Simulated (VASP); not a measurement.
## Driving VASP from ASE on Bi4Te3 (Pilsenite)

Do ASE scripts that read Bi4Te3 (Pilsenite) from different structure formats give one answer, and do several routes find one equilibrium volume? All runs use PBE. Left out of this account: 1 further run (self-consistent run: a reference on another mesh). The start is a cell from a database of measured crystal structures.

Calculated with VASP 6.6.1; PBE; plane waves and PAW (Bi_d, Te).

## (1) The structure

It takes space group R-3m (No. 166, trigonal). The conventional cell has a = 4.451 Å, b = 4.451 Å, c = 41.888 Å, α = 90.00°, β = 90.00°, γ = 120.00°. Bi has 6 Te at 3.12 to 3.33 Å nearest. Nearest to Bi lie 3 Bi at 3.10 Å and 3 Te at 3.40 Å. Te has 6 Bi at 3.33 Å nearest. Te has 6 Bi at 3.12 to 3.40 Å nearest. Farther neighbours and most contacts between anions are not listed.

As a file:

```cif
data_structure
_symmetry_space_group_name_H-M 'P 1'
_symmetry_Int_Tables_number 1
_cell_length_a 4.4510
_cell_length_b 4.4510
_cell_length_c 14.1972
_cell_angle_alpha 90.000
_cell_angle_beta 99.019
_cell_angle_gamma 120.000
_cell_volume 239.56
loop_
_atom_site_label
_atom_site_type_symbol
_atom_site_fract_x
_atom_site_fract_y
_atom_site_fract_z
_atom_site_occupancy
Bi1 Bi 0.43433 0.71717 0.15150 1
Bi2 Bi 0.56567 0.28283 0.84850 1
Bi3 Bi 0.29200 0.14600 0.43800 1
Bi4 Bi 0.70800 0.85400 0.56200 1
Te5 Te 0.00000 0.00000 0.00000 1
Te6 Te 0.85207 0.42603 0.27810 1
Te7 Te 0.14793 0.57397 0.72190 1
```

## (2) Total energy, forces and stress (PBE, through ASE)

A single point through ASE, with the structure typed into the script.

Input file run.py:

```python
import numpy as np
from ase.calculators.vasp import Vasp
from ase import Atoms
from ase.dft.bandgap import bandgap

atoms = Atoms(['Bi', 'Bi', 'Bi', 'Bi', 'Te', 'Te', 'Te'],
              cell=[[-4.451, 0.0, 0.0], [2.2255, -3.85467907, 0.0], [2.2255, 1.28489302, 13.96266667]],
              scaled_positions=[[0.43433333, 0.71716667, 0.1515], [0.56566667, 0.28283333, 0.8485], [0.292, 0.146, 0.438], [0.708, 0.854, 0.562], [0.0, 0.0, 0.0], [0.85206667, 0.42603333, 0.2781], [0.14793333, 0.57396667, 0.7219]],
              pbc=True)

calc = Vasp(
    xc='pbe',
    pp='PBE',
    prec='Accurate',
    encut=400,
    ediff=1e-06,
    nelm=100,
    ismear=-1,
    sigma=0.05,
    lreal=False,
    algo='Normal',
    nbands=48,
    lorbit=11,
    lwave=False,
    lcharg=False,
    kpar=8,
    isif=2,
    pp_version='64',
    setups={'Bi': '_d', 'Te': ''},
    kpts=(8, 8, 8),
    gamma=True,
    txt='vasp.out',
)
atoms.calc = calc

print("energy (eV):", round(atoms.get_potential_energy(), 6))
print("Fermi level (eV):", round(calc.get_fermi_level(), 4))
print("forces (eV/A):")
print(np.round(atoms.get_forces(), 4))
print("stress (GPa, Voigt, tension positive):", np.round(atoms.get_stress() * 160.21766, 3))
gap, p1, p2 = bandgap(calc, direct=False)
print("gap on the mesh (eV):", round(gap, 4))
```

Potentials, in the order of the species: Bi_d and Te (PBE family, release 64).

Command:

```sh
> export ASE_VASP_COMMAND="mpirun -np 8 vasp_std"
> python run.py
```

Log:

```text
energy (eV): -26.019633
Fermi level (eV): 6.4757
forces (eV/A):
[[-0.      0.     -0.2293]
 [ 0.     -0.      0.2293]
 [-0.     -0.      0.3532]
 [ 0.      0.     -0.3532]
 [ 0.      0.      0.    ]
 [-0.      0.     -0.3933]
 [ 0.     -0.      0.3933]]
stress (GPa, Voigt, tension positive): [-1.137 -1.137 -0.41   0.    -0.    -0.   ]
gap on the mesh (eV): 0.1606
```

Run time: 48 s. Hardware: 8 MPI ranks of Intel Xeon 6975P-C (Granite Rapids), shared host; peak memory 4.6 GiB.

Lines that name or quote the potential files are left out of all logs, and their timing lines are given in words.

ASE turned this into the INCAR:

```
ENCUT = 400.000000
SIGMA = 0.050000
EDIFF = 1.00e-06
ALGO = Normal
GGA = PE
PREC = Accurate
ISIF = 2
ISMEAR = -1
KPAR = 8
LORBIT = 11
NBANDS = 48
NELM = 100
LCHARG = .FALSE.
LWAVE = .FALSE.
LREAL = .FALSE.
```

ASE turned this into the KPOINTS:

```
KPOINTS created by Atomic Simulation Environment
0
Gamma
8 8 8
0 0 0
```

vasp.out:

```text
[banner, memory and clock lines left out]
running    8 mpi-ranks, on    1 nodes
 distrk:  each k-point on    1 cores,    8 groups
 distr:  one band on    1 cores,    1 groups

 POSCAR found type information on POSCAR BiTe
 POSCAR found :  2 types and       7 ions
|                                                                             |
|           W    W    AA    RRRRR   N    N  II  N    N   GGGG   !!!           |
|           W    W   A  A   R    R  NN   N  II  NN   N  G    G  !!!           |
|           W    W  A    A  R    R  N N  N  II  N N  N  G       !!!           |
|           W WW W  AAAAAA  RRRRR   N  N N  II  N  N N  G  GGG   !            |
|           WW  WW  A    A  R   R   N   NN  II  N   NN  G    G                |
|           W    W  A    A  R    R  N    N  II  N    N   GGGG   !!!           |
|                                                                             |
|     For optimal performance we recommend to set                             |
|       NCORE = 2 up to number-of-cores-per-socket                            |
|     NCORE specifies how many cores store one orbital (NPAR=cpu/NCORE).      |
|     This setting can greatly improve the performance of VASP for DFT.       |
|     The default, NCORE=1 might be grossly inefficient on modern             |
|     multi-core architectures or massively parallel machines. Do your        |
|     Unfortunately you need to use the default for GW and RPA                |
|     calculations (for HF NCORE is supported but not extensively tested      |
|     yet).                                                                   |
|                                                                             |

 LDA part: xc-table for (Slater+PW92), standard interpolation
 POSCAR, INCAR and KPOINTS ok, starting setup
 FFT: planning ... GRIDC
 FFT: planning ... GRID_SOFT
 FFT: planning ... GRID
 WAVECAR not read
 entering main loop
       N       E                     dE             d eps       ncg     rms          rms(c)
DAV:   1     0.768191266670E+03    0.76819E+03   -0.32287E+04  6248   0.142E+03
DAV:   2     0.665529087447E+02   -0.70164E+03   -0.68315E+03  6328   0.416E+02
DAV:   3    -0.218363162464E+02   -0.88389E+02   -0.85368E+02  7640   0.168E+02
DAV:   4    -0.261184821637E+02   -0.42822E+01   -0.42397E+01  7184   0.393E+01
DAV:   5    -0.263332251770E+02   -0.21474E+00   -0.21466E+00  8528   0.836E+00    0.806E+00
DAV:   6    -0.260131726038E+02    0.32005E+00   -0.75242E-01  7912   0.659E+00    0.601E+00
DAV:   7    -0.260276573380E+02   -0.14485E-01   -0.33196E-01  6848   0.290E+00    0.199E+00
DAV:   8    -0.260210968805E+02    0.65605E-02   -0.10451E-01  6888   0.140E+00    0.479E-01
DAV:   9    -0.260204751225E+02    0.62176E-03   -0.17936E-02  7144   0.608E-01    0.325E-01
DAV:  10    -0.260208422359E+02   -0.36711E-03   -0.42260E-03  7024   0.329E-01    0.950E-02
DAV:  11    -0.260208550042E+02   -0.12768E-04   -0.80008E-04  7232   0.138E-01    0.490E-02
DAV:  12    -0.260208757050E+02   -0.20701E-04   -0.10328E-04  7192   0.472E-02    0.243E-02
DAV:  13    -0.260208822179E+02   -0.65129E-05   -0.22291E-05  6680   0.205E-02    0.539E-03
DAV:  14    -0.260208823904E+02   -0.17252E-06   -0.17763E-06  4760   0.633E-03
   1 F= -.26020882E+02 E0= -.26019633E+02  d E =-.249916E-02
```

Parts of OUTCAR (step 2):

```text
ion  position               nearest neighbor table
   1  0.434  0.717  0.151-   6 3.12   6 3.12   6 3.12   5 3.33   5 3.33   5 3.33
   2  0.566  0.283  0.849-   7 3.12   7 3.12   7 3.12   5 3.33   5 3.33   5 3.33
   3  0.292  0.146  0.438-   4 3.10   4 3.10   4 3.10   6 3.40   6 3.40   6 3.40
   4  0.708  0.854  0.562-   3 3.10   3 3.10   3 3.10   7 3.40   7 3.40   7 3.40
   5  0.000  0.000  0.000-   1 3.33   2 3.33   1 3.33   2 3.33   2 3.33   1 3.33
   6  0.852  0.426  0.278-   1 3.12   1 3.12   1 3.12   3 3.40   3 3.40   3 3.40
   7  0.148  0.574  0.722-   2 3.12   2 3.12   2 3.12   4 3.40   4 3.40   4 3.40

  LATTYP: Found a trigonal (rhomboedric) cell.
 ALAT       =    14.1971779189
 COS(alpha) =     0.9508547959

 Subroutine GETGRP returns: Found 12 space group operations
 (whereof 12 operations were pure point group operations)

The static configuration has the point symmetry D_3d.

 Found     65 irreducible k-points:

   k-points           NKPTS =     65   k-points in BZ     NKDIM =     65   number of bands    NBANDS=     48

   dimension x,y,z NGX =    30 NGY =   30 NGZ =   96
   dimension x,y,z NGXF=    60 NGYF=   60 NGZF=  192

   ENCUT  =  400.0 eV  29.40 Ry    5.42 a.u.   7.26  7.26 23.15*2*pi/ulx,y,z

   NELECT =      78.0000    total number of electrons

 k-points in reciprocal lattice and weights: KPOINTS created by Atomic Simulation Env
   0.00000000  0.00000000  0.00000000       0.002
   0.12500000  0.00000000  0.00000000       0.012
   0.25000000  0.00000000  0.00000000       0.012
   0.37500000  0.00000000  0.00000000       0.012
   0.50000000  0.00000000  0.00000000       0.006
   0.00000000  0.12500000  0.00000000       0.012
   0.12500000  0.12500000  0.00000000       0.023
   0.25000000  0.12500000  0.00000000       0.023
   0.37500000  0.12500000  0.00000000       0.023
[...]
0.12500000  0.12500000  0.37500000       0.012
   0.00000000  0.00000000  0.50000000       0.002

 average (electrostatic) potential at core
       1-105.1981       2-105.1981       3-104.3004       4-104.3004       5 -88.0231
       6 -88.4069       7 -88.4069

 E-fermi :   6.4757

 k-point     1 :       0.0000    0.0000    0.0000
  band No.  band energies     occupation
    ...
     35       5.0953      2.00000
     36       5.0953      2.00000
     37       5.8601      1.99999
     38       5.8601      1.99999
     39       6.0862      1.99917
     40       7.1009      0.00001
     41       7.1009      0.00001
     42       7.2837      0.00000
     43       7.3624      0.00000
     44       7.4291      0.00000
    ...

 k-point     2 :       0.1250    0.0000    0.0000
  band No.  band energies     occupation
    ...
     35       5.0240      2.00000
     36       5.0481      2.00000
     37       5.6531      2.00000
     38       5.8386      1.99999
     39       6.1930      1.99301
     40       6.7943      0.00341
     41       6.9308      0.00022
     42       7.4526      0.00000
     43       7.9744      0.00000
     44       8.0907      0.00000
    ...

 k-point     3 :       0.2500    0.0000    0.0000
  band No.  band energies     occupation
    ...
     35       4.7616      2.00000
     36       4.8882      2.00000
     37       5.4234      2.00000
     38       5.6319      2.00000
     39       5.8640      1.99999
     40       7.0552      0.00002
     41       7.5487      0.00000
     42       7.5604      0.00000
     43       8.0082      0.00000
     44       8.0289      0.00000
    ...

  Total        1.7004316      1.7004316      0.6124748      0.0000000     -0.0000000      0.0000000
  in kB       11.3724901     11.3724901      4.0962325      0.0000000     -0.0000000      0.0000000
  external PRESSURE =       8.9470709 kB  Pullay stress =       0.0000000 kB

  energy-cutoff  :      400.00
  volume of cell :      239.56
      direct lattice vectors                 reciprocal lattice vectors
    -4.451000000  0.000000000  0.000000000    -0.224668614 -0.129712485  0.047746371
     2.225500000 -3.854679070  0.000000000     0.000000000 -0.259424969  0.023873186
     2.225500000  1.284893020 13.962666670     0.000000000  0.000000000  0.071619557

 POSITION                                       TOTAL-FORCE (eV/Angst)
 -----------------------------------------------------------------------------------
      0.00000     -2.56979      2.11534        -0.000000      0.000000     -0.229339
     -0.00000      0.00000     11.84732         0.000000     -0.000000      0.229339
      0.00000     -0.00000      6.11565        -0.000000     -0.000000      0.353244
     -0.00000     -2.56979      7.84702         0.000000      0.000000     -0.353244
      0.00000      0.00000      0.00000         0.000000      0.000000      0.000000
     -2.22550     -1.28489      3.88302        -0.000000      0.000000     -0.393349
      2.22550     -1.28489     10.07965         0.000000     -0.000000      0.393349
 -----------------------------------------------------------------------------------
    total drift:                                0.000000     -0.000000      0.000000

  FREE ENERGIE OF THE ION-ELECTRON SYSTEM (eV)
  ---------------------------------------------------
  free  energy   TOTEN  =       -26.0208823904 eV

  energy  without entropy=      -26.0183832261  energy(sigma->0) =      -26.01963281

 total charge
# of ion       s       p       d       tot
------------------------------------------
    1        1.594   1.130   9.934  12.658
    2        1.594   1.130   9.934  12.658
    3        1.538   1.339   9.915  12.792
    4        1.538   1.339   9.915  12.792
    5        1.391   1.935   0.019   3.346
    6        1.409   1.900   0.031   3.340
    7        1.409   1.900   0.031   3.340
--------------------------------------------------
tot         10.474  10.672  39.780  60.926

[... 3 further parts left out ...]
```

The gap is read on the k-mesh alone, so it is an upper bound where the band edges lie off the mesh.

Numbers from this step:

- SCF cycles: 14
- electrons: 78
- bands: 48
- irreducible k-points: 65
- symmetry operations: 12
- free energy (TOTEN): -26.02 eV
- energy at zero smearing: -26.02 eV
- Fermi energy: 6.476 eV
- pressure: 0.8947 GPa
- metallic: no
- valence top at k: 0, 0.125, 0.125
- conduction bottom at k: 0.5, 0, 0
- least direct gap at k: 0, 0.125, 0
- gap on the k-mesh: 0.1606 eV
- least direct gap on the k-mesh: 0.2854 eV

Force by atom:

```tsv
atom	x (eV/Å)	y (eV/Å)	z (eV/Å)	size
Bi1	0.000	0.000	-0.229	0.229
Bi2	0.000	0.000	0.229	0.229
Bi3	0.000	0.000	0.353	0.353
Bi4	0.000	0.000	-0.353	0.353
Te5	0.000	0.000	0.000	0.000
Te6	0.000	0.000	-0.393	0.393
Te7	0.000	0.000	0.393	0.393
```

The pressure is 0.89 GPa and the largest force 0.393 eV/Å, so the cell is not at a minimum at these settings.

(Part 1 of 4 ends here.)

[Lines on the potential files, build, host, timing and source positions are cut from VASP's logs without a mark.]

[Logs are printed without paths, hosts, clocks, repeated set-up lines and the standing remarks that a program may print on its own settings, such as how far it seeks lower states.]

[Hosts, paths, dates, database ids (printed as entryN), source tags and the programs' standing remarks are cut or masked in the printed files.]

[A measured line is paired with the nearest computed mode of its activity, which favours agreement.]

[In band tables of VASP the shares of atoms and orbitals are scaled to a sum of 1 inside the atoms' spheres.]
